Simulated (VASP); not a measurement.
# BW (Cmcm) in VASP: a series of runs

The runs below take BW through single point, with PBEsol.

Everything below comes from runs of VASP 6.6.1. Logs are shortened: lines on timing, memory, paths and dates and some standing lists are left out, and cuts for length are marked.

## 1. Starting point

Symmetry: Cmcm, No. 63, orthorhombic system. Conventional cell: a = 3.162 Å, b = 8.482 Å, c = 3.095 Å, α = 90.00°, β = 90.00°, γ = 90.00°. B (site symmetry m2m) has 2 B at 1.86 Å as nearest neighbours. W (site symmetry m2m) has 7 B at 2.32 to 2.50 Å as nearest neighbours.

The cell comes from a database or a generator and needn't be the stable form of this composition.

## 2. Single point, PBEsol

File INCAR:

```
SYSTEM = BW
ALGO = Normal
EDIFF = 1E-7
ENCUT = 520
GGA = PS
ISIF = 2
ISMEAR = -1
LASPH = .True.
LCHARG = .False.
LREAL = .False.
LWAVE = .False.
NBANDS = 25
NELM = 80
PREC = Accurate
SIGMA = 0.1
```

File KPOINTS:

```
k-points
0
Gamma
  8 8 8
  0 0 0
```

File POSCAR:

```
BW
1.0
    1.5809060600     -4.2411156800      0.0000000000
    1.5809060600      4.2411156800      0.0000000000
    0.0000000000      0.0000000000      3.0951265000
B W
2 2
Direct
    0.5610218400      0.4389781600      0.2500000000
    0.4389781600      0.5610218400      0.7500000000
    0.8553852300      0.1446147700      0.2500000000
    0.1446147700      0.8553852300      0.7500000000
```

Potentials or basis: VASP PAW PBE potentials, release 64 (B, W_sv).

Started as:

```console
cat potpaw_PBE.64/B/POTCAR potpaw_PBE.64/W_sv/POTCAR > POTCAR
mpirun -np 1 vasp_std > vasp.out
```

OUTCAR:

```text
SYSTEM = BW
   EDIFF = 1E-7
   ENCUT = 520
   GGA = PS
   ISIF = 2
   ISMEAR = -1
   LASPH = .True.
   LREAL = .False.
   NELM = 80
   PREC = Accurate

 ion  position               nearest neighbor table
   1  0.561  0.439  0.250-   2 1.86   2 1.86   4 2.32   4 2.32   4 2.32   4 2.32   3 2.35   3 2.35
                             3 2.50
   2  0.439  0.561  0.750-   1 1.86   1 1.86   3 2.32   3 2.32   3 2.32   3 2.32   4 2.35   4 2.35
                             4 2.50
   3  0.855  0.145  0.250-   2 2.32   2 2.32   2 2.32   2 2.32   1 2.35   1 2.35   1 2.50   4 2.84
                             4 2.84   4 2.84   4 2.84   4 2.90   4 2.90
   4  0.145  0.855  0.750-   1 2.32   1 2.32   1 2.32   1 2.32   2 2.35   2 2.35   2 2.50   3 2.84
                             3 2.84   3 2.84   3 2.84   3 2.90   3 2.90

  LATTYP: Found a base centered orthorhombic cell.
 ALAT       =     3.1618121200
 B/A-ratio  =     2.6827120139
 C/A-ratio  =     0.9789090504

  Lattice vectors:

 A1 = (   1.5809060600,  -4.2411156800,   0.0000000000)
 A2 = (   1.5809060600,   4.2411156800,   0.0000000000)
 A3 = (   0.0000000000,   0.0000000000,   3.0951265000)

Analysis of symmetry for initial positions (statically):
=====================================================================
 Subroutine PRICEL returns:
 Original cell was already a primitive cell.

 Routine SETGRP: Setting up the symmetry group for a
 base centered orthorhombic supercell.

 Subroutine GETGRP returns: Found  8 space group operations
 (whereof  4 operations were pure point group operations)
 out of a pool of  8 trial point group operations.

The static configuration has the point symmetry C_2h.
 The point group associated with its full space group is D_2h.

Analysis of symmetry for dynamics (positions and initial velocities):
=====================================================================
 Subroutine PRICEL returns:
 Original cell was already a primitive cell.

 Routine SETGRP: Setting up the symmetry group for a
 base centered orthorhombic supercell.

 Subroutine GETGRP returns: Found  8 space group operations
 (whereof  4 operations were pure point group operations)
 out of a pool of  8 trial point group operations.

The dynamic configuration has the point symmetry C_2h.
 The point group associated with its full space group is D_2h.

 Subroutine INISYM returns: Found  8 space group operations
 (whereof  4 operations are pure point group operations),
 and found     1 'primitive' translations

----------------------------------------------------------------------------------------

                                     Primitive cell

  volume of cell :      41.5044

  direct lattice vectors                    reciprocal lattice vectors
     1.580906060 -4.241115680  0.000000000     0.316274327 -0.117893507  0.000000000
     1.580906060  4.241115680  0.000000000     0.316274327  0.117893507  0.000000000
     0.000000000  0.000000000  3.095126500     0.000000000  0.000000000  0.323088572

  length of vectors
     4.526182297  4.526182297  3.095126500     0.337532708  0.337532708  0.323088572

  position of ions in fractional coordinates (direct lattice)
     0.561021840  0.438978160  0.250000000
     0.438978160  0.561021840  0.750000000
     0.855385230  0.144614770  0.250000000
     0.144614770  0.855385230  0.750000000

  ion indices of the primitive-cell ions
   primitive index   ion index
                 1           1
                 2           2
                 3           3
                 4           4

----------------------------------------------------------------------------------------

 KPOINTS: k-points

Automatic generation of k-mesh.
 Grid dimensions read from file:
 generate k-points for:    8    8    8

 Generating k-lattice:

  Cartesian coordinates                     Fractional coordinates (reciprocal lattice)
     0.039534291 -0.014736688  0.000000000     0.125000000 -0.000000000  0.000000000
     0.039534291  0.014736688  0.000000000    -0.000000000  0.125000000  0.000000000
     0.000000000  0.000000000  0.040386071     0.000000000  0.000000000  0.125000000

  Length of vectors
     0.042191588  0.042191588  0.040386071

  Shift w.r.t. Gamma in fractional coordinates (k-lattice)
     0.000000000  0.000000000  0.000000000

 Subroutine IBZKPT returns following result:
 ===========================================

 Found    105 irreducible k-points:

 Following reciprocal coordinates:
            Coordinates               Weight
  0.000000  0.000000  0.000000      1.000000
  0.125000  0.000000  0.000000      4.000000
  0.250000  0.000000  0.000000      4.000000
  0.375000  0.000000  0.000000      4.000000
  0.500000  0.000000  0.000000      2.000000
  0.125000  0.125000  0.000000      2.000000
[... 16 lines left out ...]
  0.125000  0.000000  0.125000      8.000000
  0.250000  0.000000  0.125000      8.000000
 [... further k-points ...]
   k-points           NKPTS =    105   k-points in BZ     NKDIM =    105   number of bands    NBANDS=     25
   number of dos      NEDOS =    301   number of ions     NIONS =      4
   total plane-waves  NPLWV =  31104
   dimension x,y,z NGX =    36 NGY =   36 NGZ =   24
   dimension x,y,z NGXF=    72 NGYF=   72 NGZF=   48
   ions per type =               2   2
   NGX,Y,Z   is equivalent  to a cutoff of  13.22, 13.22, 12.89 a.u.
   NGXF,Y,Z  is equivalent  to a cutoff of  26.45, 26.45, 25.78 a.u.
 SYSTEM =  BW
   PREC   = accura    normal or accurate (medium, high low for compatibility)
   ISTART =      0    job   : 0-new  1-cont  2-samecut
   ICHARG =      2    charge: 1-file 2-atom 10-const
   ISPIN  =      1    spin polarized calculation?
   LNONCOLLINEAR =      F non collinear calculations
   LSORBIT =      F    spin-orbit coupling
   LASPH  =      T    aspherical Exc in radial PAW
   ENCUT  =  520.0 eV  38.22 Ry    6.18 a.u.   8.42  8.42  5.75*2*pi/ulx,y,z
   NELM   =     80;   NELMIN=  2; NELMDL= -5     # of ELM steps
   EDIFF  = 0.1E-06   stopping-criterion for ELM
   LREAL  =      F    real-space projection
   EDIFFG = 0.1E-05   stopping-criterion for IOM
   NSW    =      0    number of steps for IOM
   IBRION =     -1    ionic relax: 0-MD 1-quasi-New 2-CG
   NFREE  =      0    steps in history (QN), initial steepest desc. (CG)
   ISIF   =      2    stress and relaxation
   ISYM   =      2    0-nonsym 1-usesym 2-fastsym
   POTIM  = 0.5000    time-step for ionic-motion
   TEBEG  =    0.0;   TEEND  =   0.0 temperature during run
   PSTRESS=    0.0 pullay stress
   NELECT =      34.0000    total number of electrons
   NUPDOWN=      -1.0000    fix difference up-down
   EMIN   =  10.00;   EMAX   =-10.00  energy-range for DOS
   EFERMI =   0.00;   METHOD = LEGACY
   ISMEAR =    -1;   SIGMA  =   0.10  broadening in eV -4-tet -1-fermi 0-gaus
   EFERMI_NEDOS =   21; number of points for ismear=-14 and -15
   IALGO  =     38    algorithm
   IMIX   =      4    mixing-type and parameters
     AMIX     =   0.40;   BMIX     =  1.00
     AMIX_MAG =   1.60;   BMIX_MAG =  1.00
  volume/ion in A,a.u.               =      10.38        70.02
  Fermi-wavevector in a.u.,A,eV,Ry     =   1.531803  2.894688 31.924992  2.346421
  Thomas-Fermi vector in A             =   2.639097
   LORBIT       =      0    0 simple, 1 ext, 2 COOP (PROOUT), +10 PAW based schemes
   GGA     = PS    functional components
   LHFCALC =     F    Hartree Fock is set to
   AEXX    =    0.0000 exact exchange contribution
   IVDW    =     0    specifies the selected vdW correction
   LEPSILON=     F    determine dielectric tensor
   LRPA    =     F    only Hartree local field effects (RPA)
 non-spin polarized calculation
  energy-cutoff  :      520.00
  volume of cell :       41.50
 maximum number of plane-waves:      1131
 NGX is ok and might be reduce to    36
   NGX = 17   NGY = 17   NGZ = 11

 number of electron      34.0000004 magnetization

 Free energy of the ion-electron system (eV)
  ---------------------------------------------------
  ext. energy  EPLUGINS =         0.00000000
  ---------------------------------------------------
  free energy    TOTEN  =       -43.35155415 eV

  energy without entropy =      -43.30137660  energy(sigma->0) =      -43.32646538

 E-fermi :  11.9525     XC(G=0): -13.8004

 val. band max:       11.9474925636   @ k =   0.3750   0.2500   0.3750
 cond. band min:      11.9561535211   @ k =   0.2500   0.2500   0.1250
 fundamental gap:      0.0086609575
 Fermi energy:        11.9525419635

 k-point     1 :       0.0000    0.0000    0.0000
  band No.  band energies     occupation
      1     -62.6227      2.00000
      2     -62.5174      2.00000
      3     -27.2879      2.00000
      4     -26.9048      2.00000
      5     -26.9005      2.00000
      6     -26.6778      2.00000
[... 17 lines left out ...]
     24      19.2673      0.00000
     25      19.4690      0.00000

 k-point     2 :       0.1250    0.0000    0.0000
  band No.  band energies     occupation
      1     -62.6176      2.00000
      2     -62.5196      2.00000
      3     -27.2753      2.00000
      4     -26.9555      2.00000
      5     -26.8828      2.00000
      6     -26.7125      2.00000
[... 17 lines left out ...]
     24      18.6193      0.00000
     25      18.9153      0.00000

 k-point     3 :       0.2500    0.0000    0.0000
  band No.  band energies     occupation
      1     -62.6040      2.00000
      2     -62.5265      2.00000
      3     -27.2568      2.00000
      4     -27.0670      2.00000
      5     -26.8350      2.00000
      6     -26.7765      2.00000
[... 17 lines left out ...]
     24      17.8456      0.00000
     25      19.1394      0.00000

 k-point     4 :       0.3750    0.0000    0.0000
  band No.  band energies     occupation
      1     -62.5865      2.00000
      2     -62.5373      2.00000
      3     -27.2654      2.00000
      4     -27.1697      2.00000
      5     -26.7964      2.00000
      6     -26.7724      2.00000
[... 17 lines left out ...]
     24      17.5632      0.00000
     25      19.7449      0.00000
[... 477 lines left out ...]
 k-point    22 :       0.0000    0.0000    0.1250
  band No.  band energies     occupation
      1     -62.6168      2.00000
      2     -62.5195      2.00000
      3     -27.2560      2.00000
      4     -26.9344      2.00000
      5     -26.8914      2.00000
      6     -26.6815      2.00000
[... 17 lines left out ...]
     24      18.7104      0.00000
     25      19.0892      0.00000

 k-point    23 :       0.1250    0.0000    0.1250
  band No.  band energies     occupation
      1     -62.6120      2.00000
      2     -62.5215      2.00000
      3     -27.2456      2.00000
      4     -26.9550      2.00000
      5     -26.9025      2.00000
      6     -26.7221      2.00000
[... 17 lines left out ...]
     24      18.2384      0.00000
     25      19.1082      0.00000

 k-point    24 :       0.2500    0.0000    0.1250
  band No.  band energies     occupation
      1     -62.5992      2.00000
      2     -62.5276      2.00000
      3     -27.2301      2.00000
      4     -27.0643      2.00000
      5     -26.8630      2.00000
      6     -26.7887      2.00000
[... 17 lines left out ...]
     24      18.3164      0.00000
     25      19.0017      0.00000

 [... further k-points ...]
[... 5 lines left out ...]
  --------------------------------------------------------------------------------------
  -------------------------------------------------------------------------------------
  Total       -0.6985001     -0.8840743     -0.8109959      0.0000000      0.0000000      0.0000000
  in kB      -26.9638839    -34.1275236    -31.3065115      0.0000000      0.0000000      0.0000000
  external PRESSURE =     -30.7993063 kB  Pullay stress =       0.0000000 kB

 VOLUME and BASIS-vectors are now :
 -----------------------------------------------------------------------------
  energy-cutoff  :      520.00
  volume of cell :       41.50
      direct lattice vectors                 reciprocal lattice vectors
     1.580906060 -4.241115680  0.000000000     0.316274327 -0.117893507  0.000000000
     1.580906060  4.241115680  0.000000000     0.316274327  0.117893507  0.000000000
     0.000000000  0.000000000  3.095126500     0.000000000  0.000000000  0.323088572

 POSITION                                       TOTAL-FORCE (eV/Angst)
 -----------------------------------------------------------------------------------
      1.58091     -0.51760      0.77378         0.000000     -0.038669      0.000000
      1.58091      0.51760      2.32134         0.000000      0.038669      0.000000
      1.58091     -3.01446      0.77378         0.000000      0.015192     -0.000000
      1.58091      3.01446      2.32134         0.000000     -0.015192      0.000000
 -----------------------------------------------------------------------------------
    total drift:                               -0.000000     -0.000000      0.000000

  FREE ENERGIE OF THE ION-ELECTRON SYSTEM (eV)
  ---------------------------------------------------
  free  energy   TOTEN  =       -43.3515541526 eV

  energy  without entropy=      -43.3013766003  energy(sigma->0) =      -43.32646538
```

Wall time 83 s (1 thread of Intel Xeon Platinum 8488C (Sapphire Rapids), shared host); peak memory 0.24 GiB.

What came out:

```
Free energy            : -43.3516 eV
Pressure               : -3.1 GPa
Largest force          : 0.039 eV/Å
Band gap on the k mesh : none (metal or under the smearing width)
```

Forces on the atoms (eV/Å):
```
B    0.000 -0.039  0.000
B    0.000  0.039  0.000
W    0.000  0.015  0.000
W    0.000 -0.015  0.000
```

Caveat: the PAW data sets were made with another functional, which shifts forces and pressure a little. The run has no spin-orbit coupling, so splittings on W are missing.

## 3. Single point, PBEsol

File INCAR:

```
PREC = Accurate
ENCUT = 520
EDIFF = 1E-6
ISMEAR = -1
SIGMA = 0.1
LREAL = False
LASPH = True
NELM = 100
ALGO = Normal
ISIF = 2
LWAVE = False
LCHARG = True
GGA = PS
LELF = True
LVHAR = True
NBANDS = 25
```

File KPOINTS:

```
regular mesh
0
Gamma
  8 8 8
```

POSCAR is that of step 2.

Potentials or basis: VASP PAW PBE potentials, release 64 (B, W_sv).

Started as:

```console
cat potpaw_PBE.64/B/POTCAR potpaw_PBE.64/W_sv/POTCAR > POTCAR
mpirun -np 1 vasp_std > vasp.out
```

Wall time 62 s (1 thread of Intel Xeon Platinum 8488C (Sapphire Rapids), shared host); peak memory 0.24 GiB.

The run converged. Its results:

| Item | Value |
| --- | --- |
| Free energy | -43.3516 eV |
| Pressure | -3.1 GPa |
| Largest force | 0.039 eV/Å |
| Band gap on the k mesh | none (metal or under the smearing width) |

Forces in eV/Å, atoms in the order of the input:
```
B    0.000 -0.039  0.000
B    0.000  0.039  0.000
W    0.000  0.014  0.000
W    0.000 -0.014  0.000
```

Stress tensor (GPa, compression positive):
```
-2.71  0.00  0.00
 0.00 -3.44  0.00
 0.00  0.00 -3.16
```

Levels at points of the mesh, in eV from the Fermi level:
```
           k point  band 15  band 16  band 17  band 18  band 19  band 20
(0.00, 0.00, 0.00)    -2.81    -1.28    -0.70     0.01     1.18     1.19
(0.50, 0.00, 0.00)    -3.09    -2.43    -0.64    -0.04     1.40     1.50
(0.50, 0.50, 0.00)    -3.62    -0.64    -0.19     0.84     0.93     2.08
(0.00, 0.00, 0.50)    -3.77    -3.77     2.19     2.19     2.44     2.44
(0.50, 0.00, 0.50)    -3.15    -3.15     2.26     2.26     2.80     2.80
(0.50, 0.50, 0.50)    -3.31    -3.31    -1.14    -1.14     0.04     0.04
```

Caveat: the PAW data sets were made with another functional, which shifts forces and pressure a little. Spin-orbit coupling is left out, which matters for the levels of W.
